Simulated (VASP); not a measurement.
# NaWO3 (Pm-3m) in VASP: single point with PBEsol+D3(BJ)

Aim: the single point of NaWO3 with PBEsol+D3(BJ).

All numbers are computed with VASP 6.6.1; they aren't measurements. Logs are shortened: lines on timing, memory, paths and dates and some standing lists are left out, and cuts for length are marked.

**1. The cell of the first run**

It takes space group Pm-3m (No. 221, cubic). Conventional cell: a = 3.860 Å, b = 3.860 Å, c = 3.860 Å, α = 90.00°, β = 90.00°, γ = 90.00°. Na (site symmetry m-3m) has 12 O at 2.73 Å and 8 W at 3.34 Å within 3.6 Å. W (site symmetry m-3m) has 6 O at 1.93 Å within 2.6 Å. Within 2.6 Å of O (site symmetry 4/mmm) lie 2 W at 1.93 Å.

**2. Single point, PBEsol+D3(BJ)**

INCAR reads:

```
SYSTEM = NaWO3
PREC     = Accurate       ! precision mode
ENCUT    = 520            ! plane-wave cutoff, eV
EDIFF    = 1E-6           ! SCF threshold, eV
ISMEAR   = -1             ! smearing method
SIGMA    = 0.1            ! smearing width, eV
LREAL    = .FALSE.        ! projectors in reciprocal space
LASPH    = .TRUE.         ! aspherical terms in the spheres
NELM     = 100            ! most SCF steps
ALGO     = Normal         ! electronic algorithm
ISIF     = 2              ! what is computed and relaxed
LWAVE    = .FALSE.        ! write WAVECAR
LCHARG   = .FALSE.        ! write CHGCAR
GGA      = PS             ! functional
IVDW     = 12             ! dispersion correction
NBANDS   = 28             ! bands
```

KPOINTS reads:

```
regular mesh
0
G
  6 6 6
  0 0 0
```

POSCAR reads:

```
NaWO3
1.0
    3.8600000000      0.0000000000      0.0000000000
    0.0000000000      3.8600000000      0.0000000000
    0.0000000000      0.0000000000      3.8600000000
Na W O
1 1 3
Direct
    0.0000000000      0.0000000000      0.0000000000
    0.5000000000      0.5000000000      0.5000000000
    0.5000000000      0.5000000000      0.0000000000
    0.0000000000      0.5000000000      0.5000000000
    0.5000000000      0.0000000000      0.5000000000
```

Potentials or basis: VASP PAW PBE potentials, release 64 (Na_pv, W_sv, O).

Command:

```
> cat potpaw_PBE.64/Na_pv/POTCAR potpaw_PBE.64/W_sv/POTCAR potpaw_PBE.64/O/POTCAR > POTCAR
> mpirun -np 1 vasp_std > vasp.out
```

OUTCAR:

```text
SYSTEM = NaWO3
   PREC = Accurate
   ENCUT = 520
   EDIFF = 1E-6
   ISMEAR = -1
   LREAL = .FALSE.
   LASPH = .TRUE.
   NELM = 100
   ISIF = 2
   GGA = PS
   IVDW = 12
 IVDW          = 12

 ion  position               nearest neighbor table
   1  0.000  0.000  0.000-
   2  0.500  0.500  0.500-   3 1.93   4 1.93   5 1.93   3 1.93   5 1.93   4 1.93
   3  0.500  0.500  0.000-   2 1.93   2 1.93
   4  0.000  0.500  0.500-   2 1.93   2 1.93
   5  0.500  0.000  0.500-   2 1.93   2 1.93

  LATTYP: Found a simple cubic cell.
 ALAT       =     3.8600000000

  Lattice vectors:

 A1 = (   3.8600000000,   0.0000000000,   0.0000000000)
 A2 = (   0.0000000000,   3.8600000000,   0.0000000000)
 A3 = (   0.0000000000,   0.0000000000,   3.8600000000)

Analysis of symmetry for initial positions (statically):
=====================================================================
 Subroutine PRICEL returns:
 Original cell was already a primitive cell.

 Routine SETGRP: Setting up the symmetry group for a
 simple cubic supercell.

 Subroutine GETGRP returns: Found 48 space group operations
 (whereof 48 operations were pure point group operations)
 out of a pool of 48 trial point group operations.

The static configuration has the point symmetry O_h .

Analysis of symmetry for dynamics (positions and initial velocities):
=====================================================================
 Subroutine PRICEL returns:
 Original cell was already a primitive cell.

 Routine SETGRP: Setting up the symmetry group for a
 simple cubic supercell.

 Subroutine GETGRP returns: Found 48 space group operations
 (whereof 48 operations were pure point group operations)
 out of a pool of 48 trial point group operations.

The dynamic configuration has the point symmetry O_h .

 Subroutine INISYM returns: Found 48 space group operations
 (whereof 48 operations are pure point group operations),
 and found     1 'primitive' translations

----------------------------------------------------------------------------------------

                                     Primitive cell

  volume of cell :      57.5125

  direct lattice vectors                    reciprocal lattice vectors
     3.860000000  0.000000000  0.000000000     0.259067358  0.000000000  0.000000000
     0.000000000  3.860000000  0.000000000     0.000000000  0.259067358  0.000000000
     0.000000000  0.000000000  3.860000000     0.000000000  0.000000000  0.259067358
[... 85 lines left out ...]
   EDIFF  = 0.1E-05   stopping-criterion for ELM
   LREAL  =      F    real-space projection
   EDIFFG = 0.1E-04   stopping-criterion for IOM
   NSW    =      0    number of steps for IOM
   IBRION =     -1    ionic relax: 0-MD 1-quasi-New 2-CG
   NFREE  =      0    steps in history (QN), initial steepest desc. (CG)
   ISIF   =      2    stress and relaxation
   ISYM   =      2    0-nonsym 1-usesym 2-fastsym
   POTIM  = 0.5000    time-step for ionic-motion
   TEBEG  =    0.0;   TEEND  =   0.0 temperature during run
   PSTRESS=    0.0 pullay stress
   NELECT =      39.0000    total number of electrons
   NUPDOWN=      -1.0000    fix difference up-down
   EMIN   =  10.00;   EMAX   =-10.00  energy-range for DOS
   EFERMI =   0.00;   METHOD = LEGACY
   ISMEAR =    -1;   SIGMA  =   0.10  broadening in eV -4-tet -1-fermi 0-gaus
   EFERMI_NEDOS =   21; number of points for ismear=-14 and -15
   IALGO  =     38    algorithm
   IMIX   =      4    mixing-type and parameters
     AMIX     =   0.40;   BMIX     =  1.00
     AMIX_MAG =   1.60;   BMIX_MAG =  1.00
  volume/ion in A,a.u.               =      11.50        77.62
  Fermi-wavevector in a.u.,A,eV,Ry     =   1.438277  2.717949 28.145548  2.068639
  Thomas-Fermi vector in A             =   2.557261
   LORBIT       =      0    0 simple, 1 ext, 2 COOP (PROOUT), +10 PAW based schemes
   GGA     = PS    functional components
   LHFCALC =     F    Hartree Fock is set to
   AEXX    =    0.0000 exact exchange contribution
   IVDW    =    12    specifies the selected vdW correction
   LEPSILON=     F    determine dielectric tensor
   LRPA    =     F    only Hartree local field effects (RPA)
 non-spin polarized calculation
  energy-cutoff  :      520.00
  volume of cell :       57.51
 maximum number of plane-waves:      1596
 NGX is ok and might be reduce to    30
   NGX = 15   NGY = 15   NGZ = 15

 number of electron      39.0000041 magnetization

 Free energy of the ion-electron system (eV)
  ---------------------------------------------------
  ext. energy  EPLUGINS =         0.00000000
  ---------------------------------------------------
  free energy    TOTEN  =       -41.61953698 eV

  energy without entropy =      -41.58000515  energy(sigma->0) =      -41.59977106

 E-fermi :   6.0127     XC(G=0): -11.0747

 val. band max:        5.9330974379   @ k =   0.1667   0.1667   0.1667
 cond. band min:       6.0973708093   @ k =   0.1667   0.1667   0.0000
 fundamental gap:      0.1642733714
 Fermi energy:         6.0126631875

 k-point     1 :       0.0000    0.0000    0.0000
  band No.  band energies     occupation
      1     -70.0084      2.00000
      2     -34.3036      2.00000
      3     -34.3036      2.00000
      4     -34.3036      2.00000
      5     -18.3183      2.00000
      6     -18.3183      2.00000
[... 609 lines left out ...]
     27      16.0080      0.00000
     28      16.0081      0.00000

------------------------ aborting loop because EDIFF is reached ----------------------------------------

 Edisp (eV)   -1.00753

 E8    (eV) :    -0.6608

  FORCE on cell =-STRESS in cart. coord.  units (eV):
  Direction    XX          YY          ZZ          XY          YZ          ZX
  --------------------------------------------------------------------------------------
  -------------------------------------------------------------------------------------
  Total       0.50976     0.50976     0.50976     0.00000     0.00000     0.00000
  in kB      14.20095    14.20095    14.20095     0.00000     0.00000     0.00000
  external pressure =       14.20 kB  Pullay stress =        0.00 kB

 VOLUME and BASIS-vectors are now :
 -----------------------------------------------------------------------------
  energy-cutoff  :      520.00
  volume of cell :       57.51
      direct lattice vectors                 reciprocal lattice vectors
     3.860000000  0.000000000  0.000000000     0.259067358  0.000000000  0.000000000
     0.000000000  3.860000000  0.000000000     0.000000000  0.259067358  0.000000000
     0.000000000  0.000000000  3.860000000     0.000000000  0.000000000  0.259067358

 POSITION                                       TOTAL-FORCE (eV/Angst)
 -----------------------------------------------------------------------------------
      0.00000      0.00000      0.00000         0.000000      0.000000      0.000000
      1.93000      1.93000      1.93000         0.000000      0.000000      0.000000
      1.93000      1.93000      0.00000         0.000000      0.000000      0.000000
      0.00000      1.93000      1.93000         0.000000      0.000000      0.000000
      1.93000      0.00000      1.93000         0.000000      0.000000      0.000000
 -----------------------------------------------------------------------------------
    total drift:                                0.000000      0.000000     -0.000000

  FREE ENERGIE OF THE ION-ELECTRON SYSTEM (eV)
  ---------------------------------------------------
  free  energy   TOTEN  =       -42.6270634080 eV

  energy  without entropy=      -42.5875315765  energy(sigma->0) =      -42.60729749
```

OSZICAR:

```text
N       E                     dE             d eps       ncg     rms          rms(c)
DAV:   1     0.444387899302E+03    0.44439E+03   -0.21826E+04  1184   0.161E+03
DAV:   2    -0.985370241601E+01   -0.45424E+03   -0.43727E+03  1212   0.486E+02
DAV:   3    -0.475100530302E+02   -0.37656E+02   -0.37212E+02  1308   0.137E+02
DAV:   4    -0.483146165073E+02   -0.80456E+00   -0.80045E+00  1332   0.212E+01
DAV:   5    -0.483242012190E+02   -0.95847E-02   -0.95835E-02  1284   0.248E+00    0.445E+01
DAV:   6    -0.418841857413E+02    0.64400E+01   -0.22665E+01  1292   0.420E+01    0.129E+01
DAV:   7    -0.416954929361E+02    0.18869E+00   -0.14034E+00  1232   0.866E+00    0.114E+01
DAV:   8    -0.416441859556E+02    0.51307E-01   -0.29187E-01  1292   0.533E+00    0.507E+00
DAV:   9    -0.416240034767E+02    0.20182E-01   -0.22262E-02  1240   0.141E+00    0.175E+00
DAV:  10    -0.416195967928E+02    0.44067E-02   -0.17994E-02  1276   0.103E+00    0.113E-01
DAV:  11    -0.416195919761E+02    0.48167E-05   -0.70079E-04  1364   0.221E-01    0.161E-01
DAV:  12    -0.416195440393E+02    0.47937E-04   -0.15891E-04  1300   0.113E-01    0.990E-02
DAV:  13    -0.416195367958E+02    0.72435E-05   -0.30899E-05  1356   0.480E-02    0.119E-02
DAV:  14    -0.416195369777E+02   -0.18188E-06   -0.21028E-06  1100   0.119E-02
   1 F= -.42627063E+02 E0= -.42607297E+02  d E =-.395318E-01
```

It used 76 s of CPU time on 1 thread of AMD EPYC 7R13 Processor (Zen 3) (shared host).

Results:

| Quantity | Value |
| --- | --- |
| Free energy | -42.6271 eV |
| Pressure | 1.4 GPa |
| Dispersion energy per atom | -0.202 eV |

Caveat: the PAW data sets were made with another functional, which shifts forces and pressure a little; spin-orbit coupling is left out, which moves the levels of the heavy elements; an odd number of electrons without spin polarisation forces a metal; a magnetic or distorted state may lie lower; pairwise dispersion overbinds metals, which lowers pressure and volume.
